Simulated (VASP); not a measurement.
# TaRu (P4/mmm) in VASP: further runs

Runs on TaRu. Level: PBEsol. Tasks: single point.

Program: VASP 6.6.1. These are calculated values, not measurements. Logs are shortened: lines on timing, memory, paths and dates and some standing lists are left out, and cuts for length are marked.

## Step 1: The cell of the first run

It takes space group P4/mmm (No. 123, tetragonal). The conventional cell has a = 2.930 Å, b = 2.930 Å, c = 3.282 Å, α = 90.00°, β = 90.00°, γ = 90.00°. Within 3.5 Å of Ta (site symmetry 4/mmm) lie 8 Ru at 2.64 Å and 6 Ta at 2.93 to 3.28 Å. Ru (site symmetry 4/mmm) has 8 Ta at 2.64 Å and 6 Ru at 2.93 to 3.28 Å within 3.5 Å.

## Step 2: Single point, PBEsol, collinear spin, ferromagnetic start (14.09 Å³/atom)

Input file INCAR:

```
SYSTEM = TaRu
PREC = Accurate
ENCUT = 520
EDIFF = 1E-6
ISMEAR = 0
SIGMA = 0.15
LREAL = .FALSE.
LASPH = .TRUE.
NELM = 150
ALGO = Fast
ISIF = 2
LWAVE = .FALSE.
LCHARG = .FALSE.
ISPIN = 2
MAGMOM = 0 0.45
LORBIT = 11
NUPDOWN = 0.45
LMAXMIX = 4
GGA = PS
NBANDS = 24
```

Input file KPOINTS:

```
Automatic mesh
0
G
  16 16 14
  0 0 0
```

Input file POSCAR:

```
TaRu
1.0
    2.9298552114      0.0000000000      0.0000000000
    0.0000000000      2.9298552114      0.0000000000
    0.0000000000      0.0000000000      3.2823661185
Ta Ru
1 1
Direct
    0.5000000000      0.5000000000      0.5000000000
    0.0000000000      0.0000000000      0.0000000000
```

Potentials or basis: VASP PAW PBE potentials, release 64 (Ta_pv, Ru_pv).

Run with:

```
> cat potpaw_PBE.64/Ta_pv/POTCAR potpaw_PBE.64/Ru_pv/POTCAR > POTCAR
> mpirun -np 1 vasp_std > vasp.out
```

OUTCAR:

```text
SYSTEM = TaRu
   PREC = Accurate
   ENCUT = 520
   EDIFF = 1E-6
   ISMEAR = 0
   LREAL = .FALSE.
   LASPH = .TRUE.
   NELM = 150
   ISIF = 2
   ISPIN = 2
   LORBIT = 11
   NUPDOWN = 0.45
   GGA = PS

 ion  position               nearest neighbor table
   1  0.500  0.500  0.500-   2 2.64   2 2.64   2 2.64   2 2.64   2 2.64   2 2.64   2 2.64   2 2.64

   2  0.000  0.000  0.000-   1 2.64   1 2.64   1 2.64   1 2.64   1 2.64   1 2.64   1 2.64   1 2.64

  LATTYP: Found a simple tetragonal cell.
 ALAT       =     2.9298552114
 C/A-ratio  =     1.1203168354

  Lattice vectors:

 A1 = (   2.9298552114,   0.0000000000,   0.0000000000)
 A2 = (   0.0000000000,   2.9298552114,   0.0000000000)
 A3 = (   0.0000000000,   0.0000000000,   3.2823661185)

Analysis of symmetry for initial positions (statically):
=====================================================================
 Subroutine PRICEL returns:
 Original cell was already a primitive cell.

 Routine SETGRP: Setting up the symmetry group for a
 simple tetragonal supercell.

 Subroutine GETGRP returns: Found 16 space group operations
 (whereof 16 operations were pure point group operations)
 out of a pool of 16 trial point group operations.

The static configuration has the point symmetry D_4h.

Analysis of symmetry for dynamics (positions and initial velocities):
=====================================================================
 Subroutine PRICEL returns:
 Original cell was already a primitive cell.

 Routine SETGRP: Setting up the symmetry group for a
 simple tetragonal supercell.

 Subroutine GETGRP returns: Found 16 space group operations
 (whereof 16 operations were pure point group operations)
 out of a pool of 16 trial point group operations.

The dynamic configuration has the point symmetry D_4h.

Analysis of structural, dynamic, and magnetic symmetry:
=====================================================================
 Subroutine PRICEL returns:
 Original cell was already a primitive cell.

 Routine SETGRP: Setting up the symmetry group for a
 simple tetragonal supercell.

 Subroutine GETGRP returns: Found 16 space group operations
 (whereof 16 operations were pure point group operations)
 out of a pool of 16 trial point group operations.

The overall configuration has the point symmetry D_4h.

 Subroutine INISYM returns: Found 16 space group operations
 (whereof 16 operations are pure point group operations),
 and found     1 'primitive' translations

----------------------------------------------------------------------------------------

                                     Primitive cell

  volume of cell :      28.1760

  direct lattice vectors                    reciprocal lattice vectors
     2.929855211  0.000000000  0.000000000     0.341313795  0.000000000  0.000000000
     0.000000000  2.929855211  0.000000000     0.000000000  0.341313795  0.000000000
     0.000000000  0.000000000  3.282366119     0.000000000  0.000000000  0.304658275

  length of vectors
     2.929855211  2.929855211  3.282366119     0.341313795  0.341313795  0.304658275

  position of ions in fractional coordinates (direct lattice)
     0.500000000  0.500000000  0.500000000
     0.000000000  0.000000000  0.000000000

  ion indices of the primitive-cell ions
   primitive index   ion index
                 1           1
                 2           2

----------------------------------------------------------------------------------------

 KPOINTS: Automatic mesh

Automatic generation of k-mesh.
 Grid dimensions read from file:
 generate k-points for:   16   16   14

 Generating k-lattice:

  Cartesian coordinates                     Fractional coordinates (reciprocal lattice)
     0.021332112  0.000000000  0.000000000     0.062500000  0.000000000  0.000000000
     0.000000000  0.021332112  0.000000000     0.000000000  0.062500000  0.000000000
     0.000000000  0.000000000  0.021761305     0.000000000  0.000000000  0.071428571

  Length of vectors
     0.021332112  0.021332112  0.021761305

  Shift w.r.t. Gamma in fractional coordinates (k-lattice)
     0.000000000  0.000000000  0.000000000

 Subroutine IBZKPT returns following result:
 ===========================================

 Found    360 irreducible k-points:

 Following reciprocal coordinates:
            Coordinates               Weight
  0.000000  0.000000  0.000000      1.000000
  0.062500  0.000000  0.000000      4.000000
  0.125000  0.000000  0.000000      4.000000
  0.187500  0.000000  0.000000      4.000000
  0.250000  0.000000  0.000000      4.000000
  0.312500  0.000000  0.000000      4.000000
[... 16 lines left out ...]
  0.437500  0.125000  0.000000      8.000000
  0.500000  0.125000  0.000000      4.000000
 [... further k-points ...]
   k-points           NKPTS =    360   k-points in BZ     NKDIM =    360   number of bands    NBANDS=     24
   number of dos      NEDOS =    301   number of ions     NIONS =      2
   total plane-waves  NPLWV =  13824
[... 25 lines left out ...]
   PSTRESS=    0.0 pullay stress
   NELECT =      25.0000    total number of electrons
   NUPDOWN=       0.4500    fix difference up-down
   EMIN   =  10.00;   EMAX   =-10.00  energy-range for DOS
   EFERMI =   0.00;   METHOD = LEGACY
   ISMEAR =     0;   SIGMA  =   0.15  broadening in eV -4-tet -1-fermi 0-gaus
   EFERMI_NEDOS =   21; number of points for ismear=-14 and -15
   IALGO  =     68    algorithm
   IMIX   =      4    mixing-type and parameters
     AMIX     =   0.40;   BMIX     =  1.00
     AMIX_MAG =   1.60;   BMIX_MAG =  1.00
  volume/ion in A,a.u.               =      14.09        95.07
  Fermi-wavevector in a.u.,A,eV,Ry     =   1.573120  2.972765 33.670406  2.474705
  Thomas-Fermi vector in A             =   2.674452
   LORBIT       =     11    0 simple, 1 ext, 2 COOP (PROOUT), +10 PAW based schemes
   GGA     = PS    functional components
   LHFCALC =     F    Hartree Fock is set to
   AEXX    =    0.0000 exact exchange contribution
   IVDW    =     0    specifies the selected vdW correction
   LEPSILON=     F    determine dielectric tensor
   LRPA    =     F    only Hartree local field effects (RPA)
 spin polarized calculation
 RMM-DIIS sequential band-by-band and
 Gauss-broadening in eV      SIGMA  =   0.15
  energy-cutoff  :      520.00
  volume of cell :       28.18
 maximum number of plane-waves:       778
 NGX is ok and might be reduce to    24
   NGX = 11   NGY = 11   NGZ = 13

 number of electron      25.0000009 magnetization       0.4500000

 Free energy of the ion-electron system (eV)
  ---------------------------------------------------
  ext. energy  EPLUGINS =         0.00000000
  ---------------------------------------------------
  free energy    TOTEN  =       -23.00850860 eV

  energy without entropy =      -22.98812464  energy(sigma->0) =      -22.99831662

 E-fermi :  10.5293     XC(G=0): -14.0535

 val. band max:       10.8637500212   @ k =   0.5000   0.1250   0.4286
 cond. band min:      10.5293793694   @ k =   0.3750   0.3125   0.4286
 fundamental gap:     -0.3343706517
 Fermi energy:        10.8675722634

 spin component 1

 k-point     1 :       0.0000    0.0000    0.0000
  band No.  band energies     occupation
      1     -32.4874      1.00000
      2     -32.3445      1.00000
      3     -32.3445      1.00000
      4     -23.8915      1.00000
      5     -23.6888      1.00000
      6     -23.6888      1.00000
[... 16 lines left out ...]
     23      25.1424      0.00000
     24      27.4083      0.00000
[... 598 lines left out ...]
      2     -32.4290      1.00000
      3     -32.3498      1.00000
      4     -24.3988      1.00000
      5     -23.8900      1.00000
      6     -23.7570      1.00000
[... 16 lines left out ...]
     23      27.4766      0.00000
     24      28.7251      0.00000

 [... further k-points ...]

 spin component 2

 k-point     1 :       0.0000    0.0000    0.0000
  band No.  band energies     occupation
      1     -32.3292      1.00000
      2     -32.2094      1.00000
      3     -32.2094      1.00000
      4     -23.7916      1.00000
      5     -23.5817      1.00000
      6     -23.5817      1.00000
[... 16 lines left out ...]
     23      25.2817      0.00000
     24      27.5202      0.00000
[... 598 lines left out ...]
      2     -32.2705      1.00000
      3     -32.2145      1.00000
      4     -24.2857      1.00000
      5     -23.7906      1.00000
      6     -23.6493      1.00000
[... 16 lines left out ...]
     23      27.6340      0.00000
     24      28.8550      0.00000

 [... further k-points ...]

------------------------ aborting loop because EDIFF is reached ----------------------------------------

  FORCE on cell =-STRESS in cart. coord.  units (eV):
  Direction    XX          YY          ZZ          XY          YZ          ZX
  --------------------------------------------------------------------------------------
  -------------------------------------------------------------------------------------
  Total        5.7479602      5.7479602      5.6146484      0.0000000      0.0000000      0.0000000
  in kB      326.8473704    326.8473704    319.2668349      0.0000000      0.0000000      0.0000000
  external PRESSURE =     324.3205253 kB  Pullay stress =       0.0000000 kB

 VOLUME and BASIS-vectors are now :
 -----------------------------------------------------------------------------
  energy-cutoff  :      520.00
  volume of cell :       28.18
      direct lattice vectors                 reciprocal lattice vectors
     2.929855211  0.000000000  0.000000000     0.341313795  0.000000000  0.000000000
     0.000000000  2.929855211  0.000000000     0.000000000  0.341313795  0.000000000
     0.000000000  0.000000000  3.282366119     0.000000000  0.000000000  0.304658275

 POSITION                                       TOTAL-FORCE (eV/Angst)
 -----------------------------------------------------------------------------------
      1.46493      1.46493      1.64118         0.000000      0.000000      0.000000
      0.00000      0.00000      0.00000         0.000000      0.000000      0.000000
 -----------------------------------------------------------------------------------
    total drift:                                0.000000      0.000000     -0.000000

  FREE ENERGIE OF THE ION-ELECTRON SYSTEM (eV)
  ---------------------------------------------------
  free  energy   TOTEN  =       -23.0085086032 eV

  energy  without entropy=      -22.9881246389  energy(sigma->0) =      -22.99831662

 total charge

# of ion       s       p       d       tot
------------------------------------------
    1        0.413   6.262   2.427   9.101
    2        0.446   6.336   6.195  12.977
--------------------------------------------------
tot          0.859  12.598   8.622  22.079

 magnetization (x)

# of ion       s       p       d       tot
------------------------------------------
    1        0.004   0.010   0.165   0.178
    2        0.006   0.018   0.173   0.198
--------------------------------------------------
tot          0.010   0.027   0.338   0.376
```

It took 2.8 min on 1 thread of Intel Xeon Platinum 8559C (Emerald Rapids), shared host; peak memory 0.44 GiB.

Results:

- Free energy: -23.0085 eV
- Pressure: 32.4 GPa
- Net moment: 0.45 μB per cell
- Site moments: Ta +0.18; Ru +0.20 μB
- Valence electrons inside the program's atomic spheres: Ta 9.10; Ru 12.98

Stress tensor (GPa, compression positive):
```
32.68  0.00  0.00
 0.00 32.68  0.00
 0.00  0.00 31.93
```

Caveat: the cell stands under pressure; the PAW data sets were made with another functional, which shifts forces and pressure a little; spin-orbit coupling is left out, which moves the levels of the heavy elements; the total moment is fixed, so each spin has its own Fermi level and the state may be an excited one.

## Step 3: Single point, PBEsol, collinear spin, ferromagnetic start (13.39 Å³/atom)

This run uses another cell than the first one, of 13.39 Å³/atom.

Input file INCAR:

```
ALGO = Fast ; EDIFF = 1E-7
ENCUT = 520 ; GGA = PS
ISIF = 2 ; ISMEAR = 0
ISPIN = 2 ; LASPH = True
LCHARG = False ; LMAXMIX = 4
LORBIT = 11 ; LREAL = False
LWAVE = False ; MAGMOM = 0 1.35
NBANDS = 24 ; NELM = 150
NUPDOWN = 1.35 ; PREC = Accurate
SIGMA = 0.15
```

Input file KPOINTS:

```
k-points
0
Gamma
  16 16 14
```

Input file POSCAR:

```
TaRu
1.0
    2.8807894949      0.0000000000      0.0000000000
    0.0000000000      2.8807894949      0.0000000000
    0.0000000000      0.0000000000      3.2273969703
Ta Ru
1 1
Direct
    0.5000000000      0.5000000000      0.5000000000
    0.0000000000      0.0000000000      0.0000000000
```

Potentials or basis: VASP PAW PBE potentials, release 64 (Ta_pv, Ru_pv).

Run with:

```
> cat potpaw_PBE.64/Ta_pv/POTCAR potpaw_PBE.64/Ru_pv/POTCAR > POTCAR
> mpirun -np 1 vasp_std > vasp.out
```

Run time: 3 min. Hardware: 1 thread of Intel Xeon Platinum 8488C (Sapphire Rapids), shared host; peak memory 0.43 GiB.

The run converged. Its results:

* Free energy: -22.2187 eV
* Pressure: 57.7 GPa
* Net moment: 1.35 μB per cell
* Site moments: Ta +0.52; Ru +0.61 μB
* Valence electrons inside the program's atomic spheres: Ta 9.26; Ru 13.10

Stress tensor (GPa, compression positive):
```
56.57  0.00  0.00
 0.00 56.57  0.00
 0.00  0.00 59.95
```

Caveat: the cell stands under pressure; the PAW data sets were made with another functional, which shifts forces and pressure a little; spin-orbit coupling is left out, which moves the levels of the heavy elements; the total moment is fixed, so each spin has its own Fermi level and the state may be an excited one.

## Step 4: Single point, PBEsol, collinear spin, ferromagnetic start (12.69 Å³/atom)

This run uses another cell than the first one, of 12.69 Å³/atom.

Input file INCAR:

```
SYSTEM = TaRu
ALGO = Normal
EDIFF = 1E-6
ENCUT = 520
GGA = PS
ISIF = 2
ISMEAR = 0
ISPIN = 2
LASPH = .True.
LCHARG = .False.
LMAXMIX = 4
LORBIT = 11
LREAL = .False.
LWAVE = .False.
MAGMOM = 0 1.5
NBANDS = 24
NELM = 150
NUPDOWN = 1.5
PREC = Accurate
SIGMA = 0.15
```

Input file KPOINTS:

```
k-points
0
Gamma
  16 16 14
  0 0 0
```

Input file POSCAR:

```
TaRu
1.0
    2.8299186167      0.0000000000      0.0000000000
    0.0000000000      2.8299186167      0.0000000000
    0.0000000000      0.0000000000      3.1704054690
Ta Ru
1 1
Direct
    0.5000000000      0.5000000000      0.5000000000
    0.0000000000      0.0000000000      0.0000000000
```

Run with:

```
> cat potpaw_PBE.64/Ta_pv/POTCAR potpaw_PBE.64/Ru_pv/POTCAR > POTCAR
> mpirun -np 1 vasp_std > vasp.out
```

Wall time 8.2 min (1 thread of Intel Xeon 8259CL, shared host); peak memory 0.42 GiB.

Results (log left out):

```
Free energy                                           : -21.4544 eV
Pressure                                              : 87.5 GPa
Net moment                                            : 1.50 μB per cell
Site moments                                          : Ta +0.59; Ru +0.69 μB
Valence electrons inside the program's atomic spheres : Ta 9.42; Ru 13.24
```

Stress tensor (GPa, compression positive):
```
85.62  0.00  0.00
 0.00 85.62  0.00
 0.00  0.00 91.30
```

Caveat: the stress differs along the axes, from 86 to 91 GPa; the PAW data sets were made with another functional, which shifts forces and pressure a little; spin-orbit coupling is left out, which moves the levels of the heavy elements; the total moment is fixed, so each spin has its own Fermi level and the state may be an excited one.

## Step 5: Single point, PBEsol, collinear spin, ferromagnetic start (13.39 Å³/atom)

This run uses another cell than the first one, of 13.39 Å³/atom.

Input file INCAR:

```
SYSTEM = TaRu
PREC = Accurate ; ENCUT = 520
EDIFF = 1E-6 ; ISMEAR = 0
SIGMA = 0.15 ; LREAL = .False.
LASPH = .True. ; NELM = 150
ALGO = Fast ; ISIF = 2
LWAVE = .False. ; LCHARG = .False.
ISPIN = 2 ; MAGMOM = 0 0.75
LORBIT = 11 ; NUPDOWN = 0.75
LMAXMIX = 4 ; GGA = PS
NBANDS = 24
```

Input file KPOINTS:

```
regular mesh
0
Gamma
  16 16 14
  0 0 0
```

Input file POSCAR:

```
TaRu
1.0
    2.8807894949      0.0000000000      0.0000000000
    0.0000000000      2.8807894949      0.0000000000
    0.0000000000      0.0000000000      3.2273969703
Ta Ru
1 1
Direct
    0.5000000000      0.5000000000      0.5000000000
    0.0000000000      0.0000000000      0.0000000000
```

Run with:

```
> cat potpaw_PBE.64/Ta_pv/POTCAR potpaw_PBE.64/Ru_pv/POTCAR > POTCAR
> mpirun -np 1 vasp_std > vasp.out
```

Run time: 2 min. Hardware: 1 thread of Intel Xeon 6975P-C (Granite Rapids), shared host; peak memory 0.43 GiB.

The run converged. Its results:

```yaml
Free_energy: -22.5565 eV
Pressure: 55.6 GPa
Net_moment: 0.75 μB per cell
Site_moments: Ta +0.30; Ru +0.34 μB
Valence_electrons_inside_the_program's_atomic_spheres: Ta 9.24; Ru 13.10
```

Stress tensor (GPa, compression positive):
```
55.88  0.00  0.00
 0.00 55.88  0.00
 0.00  0.00 55.00
```

Caveat: the cell stands under pressure; the PAW data sets were made with another functional, which shifts forces and pressure a little; spin-orbit coupling is left out, which moves the levels of the heavy elements; the total moment is fixed, so each spin has its own Fermi level and the state may be an excited one.

## Step 6: Single point, PBEsol, collinear spin, ferromagnetic start (14.79 Å³/atom)

This run uses another cell than the first one, of 14.79 Å³/atom.

Input file INCAR:

```
SYSTEM = TaRu
  PREC = Accurate
  ENCUT = 520
  EDIFF = 1E-6
  ISMEAR = 0
  SIGMA = 0.15
  LREAL = .FALSE.
  LASPH = .TRUE.
  NELM = 150
  ALGO = Fast
  ISIF = 2
  LWAVE = .FALSE.
  LCHARG = .TRUE.
  ISPIN = 2
  MAGMOM = 0 0.3
  LORBIT = 11
  NUPDOWN = 0.3
  LMAXMIX = 4
  GGA = PS
  LELF = .TRUE.
  LVHAR = .TRUE.
  NBANDS = 24
```

Input file KPOINTS:

```
Automatic mesh
0
G
  16 16 14
  0 0 0
```

Input file POSCAR:

```
TaRu
1.0
    2.9773975094      0.0000000000      0.0000000000
    0.0000000000      2.9773975094      0.0000000000
    0.0000000000      0.0000000000      3.3356285553
Ta Ru
1 1
Direct
    0.5000000000      0.5000000000      0.5000000000
    0.0000000000      0.0000000000      0.0000000000
```

Potentials or basis: VASP PAW PBE potentials, release 64 (Ta_pv, Ru_pv).

Run with:

```
> cat potpaw_PBE.64/Ta_pv/POTCAR potpaw_PBE.64/Ru_pv/POTCAR > POTCAR
> mpirun -np 1 vasp_std > vasp.out
```

It took 7 min on 1 thread of Intel Xeon Platinum 8259CL at 2.50GHz (Skylake/Cascade Lake), shared host; peak memory 0.46 GiB.

It converged, with:

- Free energy: -23.2310 eV
- Pressure: 14.4 GPa
- Net moment: 0.30 μB per cell
- Site moments: Ta +0.12; Ru +0.12 μB
- Valence electrons inside the program's atomic spheres: Ta 8.98; Ru 12.87

Stress tensor (GPa, compression positive):
```
14.52  0.00  0.00
 0.00 14.52  0.00
 0.00  0.00 14.19
```

Caveat: the cell stands under pressure; the PAW data sets were made with another functional, which shifts forces and pressure a little; spin-orbit coupling is left out, which moves the levels of the heavy elements; the total moment is fixed, so each spin has its own Fermi level and the state may be an excited one.

## Step 7: Summary

| fixed moment (μB) | cell | pressure (GPa) | moment (μB) |
| --- | --- | --- | --- |
| 0.45 | a = 2.930, b = 2.930, c = 3.282 Å, 2 atoms | 32.4 | 0.45 |
| 1.35 | a = 2.881, b = 2.881, c = 3.227 Å, 2 atoms | 57.7 | 1.35 |
| 1.5 | a = 2.830, b = 2.830, c = 3.170 Å, 2 atoms | 87.5 | 1.50 |
| 0.75 | a = 2.881, b = 2.881, c = 3.227 Å, 2 atoms | 55.6 | 0.75 |
| 0.3 | a = 2.977, b = 2.977, c = 3.336 Å, 2 atoms | 14.4 | 0.30 |

Alike in all rows: task single point; level PBEsol; potentials or basis VASP PAW PBE potentials, release 64 (Ta_pv, Ru_pv); spin collinear, ferromagnetic start; k mesh 16 × 16 × 14; cutoff (eV) 520; smearing gaussian 0.15 eV.

Caveats: the PAW data sets were made with another functional, which shifts forces and pressure a little; spin-orbit coupling is left out, which moves the levels of the heavy elements; the total moment is fixed, so each spin has its own Fermi level and the state may be an excited one; the cell stands under pressure (at least some runs); the stress differs along the axes, from 86 to 91 GPa (at least some runs).

Total energies depend on the potentials used, so only differences within one code and one set of settings carry meaning.
